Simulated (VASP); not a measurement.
# ScOF (ScOF (P2_1/c)) (P2_1/c) in VASP: single point with PBEsol

Aim: the single point of ScOF (ScOF (P2_1/c)) with PBEsol.

Everything below comes from runs of VASP 6.6.1. Logs are shortened: lines on timing, memory, paths and dates and some standing lists are left out, and cuts for length are marked.

## (1) The cell of the first run

Symmetry: P2_1/c, No. 14, monoclinic system. The conventional cell has a = 5.154 Å, b = 5.124 Å, c = 5.213 Å, α = 90.00°, β = 99.99°, γ = 90.00°. Within 2.7 Å of Sc (site symmetry 1) lie 4 O at 2.06 to 2.12 Å and 3 F at 2.12 to 2.26 Å. Within 2.7 Å of O (site symmetry 1) lie 4 Sc at 2.06 to 2.12 Å and 1 F at 2.54 Å and 4 O at 2.56 to 2.64 Å. F (site symmetry 1) has 3 Sc at 2.12 to 2.26 Å and 1 O at 2.54 Å and 5 F at 2.56 to 2.76 Å within 2.8 Å.

## (2) Single point, PBEsol

Input file INCAR:

```
SYSTEM = ScOF
ALGO = Normal
EDIFF = 1E-6
ENCUT = 520
GGA = PS
ISIF = 2
ISMEAR = -1
LASPH = .TRUE.
LCHARG = .FALSE.
LREAL = Auto
LWAVE = .FALSE.
NBANDS = 114
NELM = 60
PREC = Accurate
SIGMA = 0.01
```

Input file KPOINTS:

```
k-points
0
G
  2 1 2
  0 0 0
```

Input file POSCAR:

```
ScOF
1.0
    5.1537628900      0.0000000000     -0.0055808700
    5.1537628900     10.2489795600     -0.0055808700
   -0.8992495000      0.0000000000      5.1352937700
Sc O F
8 8 8
Direct
    0.4557184300      0.2360102900      0.2880346600
    0.9557184300      0.7360102900      0.2880346600
    0.3222609900      0.9860102900      0.2119653400
    0.8222609900      0.4860102900      0.2119653400
    0.0442815700      0.2639897100      0.7119653400
    0.5442815700      0.7639897100      0.7119653400
    0.1777390100      0.5139897100      0.7880346600
    0.6777390100      0.0139897100      0.7880346600
    0.1705975600      0.3731033200      0.0119435400
    0.6705975600      0.8731033200      0.0119435400
    0.3331958000      0.1231033200      0.4880564600
    0.8331958000      0.6231033200      0.4880564600
    0.3294024400      0.1268966800      0.9880564600
    0.8294024400      0.6268966800      0.9880564600
    0.1668042000      0.3768966800      0.5119435400
    0.6668042000      0.8768966800      0.5119435400
    0.2791022650      0.6636310900      0.6590599200
    0.7791022650      0.1636310900      0.6590599200
    0.1436355550      0.9136310900      0.8409400800
    0.6436355550      0.4136310900      0.8409400800
    0.2208977350      0.8363689100      0.3409400800
    0.7208977350      0.3363689100      0.3409400800
    0.3563644450      0.5863689100      0.1590599200
    0.8563644450      0.0863689100      0.1590599200
```

Potentials or basis: VASP PAW PBE potentials, release 64 (Sc_sv, O, F).

Started as:

```console
$ cat potpaw_PBE.64/Sc_sv/POTCAR potpaw_PBE.64/O/POTCAR potpaw_PBE.64/F/POTCAR > POTCAR
$ mpirun -np 1 vasp_std > vasp.out
```

OUTCAR:

```text
SYSTEM = ScOF
   EDIFF = 1E-6
   ENCUT = 520
   GGA = PS
   ISIF = 2
   ISMEAR = -1
   LASPH = .TRUE.
   LREAL = Auto
   NELM = 60
   PREC = Accurate

 ion  position               nearest neighbor table
   1  0.456  0.236  0.288-   9 2.06  11 2.08  15 2.08  22 2.12  13 2.12  24 2.19  18 2.26   3 3.22
                             4 3.22   5 3.22   5 3.31
   2  0.956  0.736  0.288-  10 2.06  12 2.08  16 2.08  21 2.12  14 2.12  23 2.19  17 2.26   4 3.22
                             3 3.22   6 3.22   6 3.31
   3  0.322  0.986  0.212-  11 2.06  10 2.08  13 2.08  24 2.12  16 2.12  21 2.19  19 2.26   1 3.22
                             2 3.22   8 3.22   8 3.31
   4  0.822  0.486  0.212-  12 2.06   9 2.08  14 2.08  23 2.12  15 2.12  22 2.19  20 2.26   2 3.22
                             1 3.22   7 3.22   7 3.31
   5  0.044  0.264  0.712-  13 2.06  15 2.08  11 2.08  18 2.12   9 2.12  20 2.19  22 2.26   7 3.22
                             8 3.22   1 3.22   1 3.31
   6  0.544  0.764  0.712-  14 2.06  16 2.08  12 2.08  17 2.12  10 2.12  19 2.19  21 2.26   8 3.22
                             7 3.22   2 3.22   2 3.31
   7  0.178  0.514  0.788-  15 2.06  14 2.08   9 2.08  20 2.12  12 2.12  17 2.19  23 2.26   5 3.22
                             6 3.22   4 3.22   4 3.31
   8  0.678  0.014  0.788-  16 2.06  13 2.08  10 2.08  19 2.12  11 2.12  18 2.19  24 2.26   6 3.22
                             5 3.22   3 3.22   3 3.31
   9  0.171  0.373  0.012-   1 2.06   4 2.08   7 2.08   5 2.12
[... 24 lines left out ...]
 A1 = (   5.1537628900,   0.0000000000,  -0.0055808700)
 A2 = (   0.0000000000,  10.2489795600,   0.0000000000)
 A3 = (  -0.8992495000,   0.0000000000,   5.1352937700)

Analysis of symmetry for initial positions (statically):
=====================================================================
 Subroutine PRICEL returns following result:

  LATTYP: Found a simple monoclinic cell.
 ALAT       =     5.1537659117
 B/A-ratio  =     0.9943194681
 C/A-ratio  =     1.0115775276
 COS(beta)  =    -0.1735535308

  Lattice vectors:

 A1 = (   5.1537628900,  -0.0000000000,  -0.0055808700)
 A2 = (   0.0000000000,   5.1244897800,   0.0000000000)
 A3 = (  -0.8992495000,   0.0000000000,   5.1352937700)

   2 primitive cells build up your supercell.

 Routine SETGRP: Setting up the symmetry group for a
 simple monoclinic supercell.

 Subroutine GETGRP returns: Found  4 space group operations
 (whereof  2 operations were pure point group operations)
 out of a pool of  4 trial point group operations.

The static configuration has the point symmetry S_2 .
 The point group associated with its full space group is C_2h.

Analysis of symmetry for dynamics (positions and initial velocities):
=====================================================================
 Subroutine PRICEL returns following result:

  LATTYP: Found a simple monoclinic cell.
 ALAT       =     5.1537659117
 B/A-ratio  =     0.9943194681
 C/A-ratio  =     1.0115775276
 COS(beta)  =    -0.1735535308

  Lattice vectors:

 A1 = (   5.1537628900,  -0.0000000000,  -0.0055808700)
 A2 = (   0.0000000000,   5.1244897800,   0.0000000000)
 A3 = (  -0.8992495000,   0.0000000000,   5.1352937700)

   2 primitive cells build up your supercell.

 Routine SETGRP: Setting up the symmetry group for a
 simple monoclinic supercell.

 Subroutine GETGRP returns: Found  4 space group operations
 (whereof  2 operations were pure point group operations)
 out of a pool of  4 trial point group operations.

The dynamic configuration has the point symmetry S_2 .
 The point group associated with its full space group is C_2h.

 Subroutine INISYM returns: Found  4 space group operations
 (whereof  2 operations are pure point group operations),
 and found     2 'primitive' translations

----------------------------------------------------------------------------------------

                                     Primitive cell

  volume of cell :     135.5995

  direct lattice vectors                    reciprocal lattice vectors
[... 17 lines left out ...]
     0.057266645  0.827262180  0.840940080
     0.057266645  0.672737820  0.340940080
     0.942733355  0.172737820  0.159059920

  ion indices of the primitive-cell ions
   primitive index   ion index
                 1           1
                 2           3
                 3           5
                 4           8
                 5           9
                 6          11
                 7          13
                 8          15
                 9          18
                10          20
                11          22
                12          23

----------------------------------------------------------------------------------------

 KPOINTS: k-points

Automatic generation of k-mesh.
 Grid dimensions read from file:
 generate k-points for:    2    1    2

 Generating k-lattice:

  Cartesian coordinates                     Fractional coordinates (reciprocal lattice)
     0.097034893 -0.048785345  0.016991935     0.500000000 -0.000000000  0.000000000
     0.000000000  0.097570689  0.000000000     0.000000000  1.000000000  0.000000000
     0.000105454  0.000000000  0.097383880     0.000000000  0.000000000  0.500000000

  Length of vectors
     0.109929551  0.097570689  0.097383937

  Shift w.r.t. Gamma in fractional coordinates (k-lattice)
     0.000000000  0.000000000  0.000000000

 Subroutine IBZKPT returns following result:
 ===========================================

 Found      4 irreducible k-points:

 Following reciprocal coordinates:
            Coordinates               Weight
  0.000000  0.000000  0.000000      1.000000
  0.500000  0.000000  0.000000      1.000000
  0.000000  0.000000  0.500000      1.000000
  0.500000  0.000000  0.500000      1.000000
   k-points           NKPTS =      4   k-points in BZ     NKDIM =      4   number of bands    NBANDS=    114
   number of dos      NEDOS =    301   number of ions     NIONS =     24
   total plane-waves  NPLWV = 144000
   dimension x,y,z NGX =    40 NGY =   90 NGZ =   40
   dimension x,y,z NGXF=    80 NGYF=  180 NGZF=   80
   ions per type =               8   8   8
   NGX,Y,Z   is equivalent  to a cutoff of  12.90, 13.04, 12.76 a.u.
   NGXF,Y,Z  is equivalent  to a cutoff of  25.81, 26.08, 25.51 a.u.
 SYSTEM =  ScOF
   PREC   = accura    normal or accurate (medium, high low for compatibility)
   ISTART =      0    job   : 0-new  1-cont  2-samecut
   ICHARG =      2    charge: 1-file 2-atom 10-const
   ISPIN  =      1    spin polarized calculation?
   LNONCOLLINEAR =      F non collinear calculations
   LSORBIT =      F    spin-orbit coupling
   LASPH  =      T    aspherical Exc in radial PAW
   ENCUT  =  520.0 eV  38.22 Ry    6.18 a.u.   9.58 21.33  9.69*2*pi/ulx,y,z
   NELM   =     60;   NELMIN=  2; NELMDL= -5     # of ELM steps
   EDIFF  = 0.1E-05   stopping-criterion for ELM
   LREAL  =      T    real-space projection
   EDIFFG = 0.1E-04   stopping-criterion for IOM
   NSW    =      0    number of steps for IOM
   IBRION =     -1    ionic relax: 0-MD 1-quasi-New 2-CG
   NFREE  =      0    steps in history (QN), initial steepest desc. (CG)
   ISIF   =      2    stress and relaxation
   ISYM   =      2    0-nonsym 1-usesym 2-fastsym
   POTIM  = 0.5000    time-step for ionic-motion
   TEBEG  =    0.0;   TEEND  =   0.0 temperature during run
   PSTRESS=    0.0 pullay stress
   NELECT =     192.0000    total number of electrons
   NUPDOWN=      -1.0000    fix difference up-down
   EMIN   =  10.00;   EMAX   =-10.00  energy-range for DOS
   EFERMI =   0.00;   METHOD = LEGACY
   ISMEAR =    -1;   SIGMA  =   0.01  broadening in eV -4-tet -1-fermi 0-gaus
   EFERMI_NEDOS =   21; number of points for ismear=-14 and -15
   IALGO  =     38    algorithm
   IMIX   =      4    mixing-type and parameters
     AMIX     =   0.40;   BMIX     =  1.00
     AMIX_MAG =   1.60;   BMIX_MAG =  1.00
  volume/ion in A,a.u.               =      11.30        76.26
  Fermi-wavevector in a.u.,A,eV,Ry     =   1.459080  2.757262 28.965658  2.128916
  Thomas-Fermi vector in A             =   2.575690
   LORBIT       =      0    0 simple, 1 ext, 2 COOP (PROOUT), +10 PAW based schemes
   GGA     = PS    functional components
   LHFCALC =     F    Hartree Fock is set to
   AEXX    =    0.0000 exact exchange contribution
   IVDW    =     0    specifies the selected vdW correction
   LEPSILON=     F    determine dielectric tensor
   LRPA    =     F    only Hartree local field effects (RPA)
 non-spin polarized calculation
  energy-cutoff  :      520.00
  volume of cell :      271.20
 maximum number of plane-waves:      7311
 NGX is ok and might be reduce to    40
   NGX = 19   NGY = 43   NGZ = 19

 number of electron     192.0000046 magnetization

 Free energy of the ion-electron system (eV)
  ---------------------------------------------------
  ext. energy  EPLUGINS =         0.00000000
  ---------------------------------------------------
  free energy    TOTEN  =      -201.47237194 eV

  energy without entropy =     -201.47237194  energy(sigma->0) =     -201.47237194

 E-fermi :   2.2121     XC(G=0): -11.0809

 val. band max:        1.9545426878   @ k =   0.0000   0.0000   0.0000
 cond. band min:       6.5853630506   @ k =   0.0000   0.0000   0.0000
 fundamental gap:      4.6308203628
 Fermi energy:         2.2121163811

 k-point     1 :       0.0000    0.0000    0.0000
  band No.  band energies     occupation
      1     -45.0113      2.00000
      2     -44.9847      2.00000
      3     -44.9847      2.00000
      4     -44.9571      2.00000
      5     -44.9564      2.00000
      6     -44.9483      2.00000
[... 433 lines left out ...]
    107       7.6401      0.00000
    108       7.6404      0.00000
 [bands above 108 left out]

------------------------ aborting loop because EDIFF is reached ----------------------------------------

  FORCE on cell =-STRESS in cart. coord.  units (eV):
  Direction    XX          YY          ZZ          XY          YZ          ZX
  --------------------------------------------------------------------------------------
  -------------------------------------------------------------------------------------
  Total        1.3796331      1.3894640      1.6509751      0.0000000      0.0000000      0.0242498
  in kB        8.1505364      8.2086148      9.7535588      0.0000000      0.0000000      0.1432621
  external PRESSURE =       8.7042367 kB  Pullay stress =       0.0000000 kB

 VOLUME and BASIS-vectors are now :
 -----------------------------------------------------------------------------
  energy-cutoff  :      520.00
  volume of cell :      271.20
      direct lattice vectors                 reciprocal lattice vectors
     5.153762890  0.000000000 -0.005580870     0.194069786 -0.097570689  0.033983870
     5.153762890 10.248979560 -0.005580870     0.000000000  0.097570689  0.000000000
    -0.899249500  0.000000000  5.135293770     0.000210909  0.000000000  0.194767759

 POSITION                                       TOTAL-FORCE (eV/Angst)
 -----------------------------------------------------------------------------------
      3.30599      2.41886      1.47528         0.038691     -0.013369     -0.003518
      8.45975      7.54335      1.46970         0.038691     -0.013369     -0.003518
      6.55191     10.10560      1.08120        -0.038691     -0.013369      0.003518
      6.55191      4.98111      1.08120        -0.038691     -0.013369      0.003518
      0.94852      2.70563      3.65443        -0.038691      0.013369      0.003518
      6.10229      7.83011      3.64885        -0.038691      0.013369      0.003518
[... 16 lines left out ...]
      4.71559      6.00968      0.81156        -0.005292      0.004178      0.006451
      4.71559      0.88519      0.81156        -0.005292      0.004178      0.006451
 -----------------------------------------------------------------------------------
    total drift:                               -0.000000     -0.000000      0.000000

  FREE ENERGIE OF THE ION-ELECTRON SYSTEM (eV)
  ---------------------------------------------------
  free  energy   TOTEN  =      -201.4723719354 eV

  energy  without entropy=     -201.4723719354  energy(sigma->0) =     -201.47237194
```

It took 2.5 min on 1 thread of Intel Xeon 6975P-C (Granite Rapids), shared host; peak memory 0.4 GiB.

What came out:

```yaml
Free_energy: -201.4724 eV
Pressure: 0.9 GPa
Largest_force: 0.041 eV/Å
Band_gap_on_the_k_mesh: 4.63 eV
```

Forces on the atoms (eV/Å):
```
Sc   0.039 -0.013 -0.004
Sc   0.039 -0.013 -0.004
Sc  -0.039 -0.013  0.004
Sc  -0.039 -0.013  0.004
Sc  -0.039  0.013  0.004
Sc  -0.039  0.013  0.004
Sc   0.039  0.013 -0.004
Sc   0.039  0.013 -0.004
O    0.009 -0.003  0.002
O    0.009 -0.003  0.002
O   -0.009 -0.003 -0.002
O   -0.009 -0.003 -0.002
O   -0.009  0.003 -0.002
O   -0.009  0.003 -0.002
O    0.009  0.003  0.002
O    0.009  0.003  0.002
F   -0.005 -0.004  0.006
F   -0.005 -0.004  0.006
F    0.005 -0.004 -0.006
F    0.005 -0.004 -0.006
F    0.005  0.004 -0.006
F    0.005  0.004 -0.006
F   -0.005  0.004  0.006
F   -0.005  0.004  0.006
```

Levels at points of the mesh, in eV from the valence-band top:
```
           k point  band 94  band 95  band 96  band 97  band 98  band 99
(0.00, 0.00, 0.00)    -0.14     0.00     0.00     4.63     4.78     4.78
(0.50, 0.00, 0.00)    -0.16    -0.08    -0.08     4.63     4.63     4.63
(0.00, 0.00, 0.50)    -0.74    -0.06    -0.06     4.96     4.96     4.99
(0.50, 0.00, 0.50)    -0.42    -0.42    -0.42     4.95     4.95     4.95
```

Caveat: the k points lie up to 0.69 Å⁻¹ apart; the PAW data sets were made with another functional, which shifts forces and pressure a little. A hybrid or GW would open this gap; PBEsol tends to underestimate it.
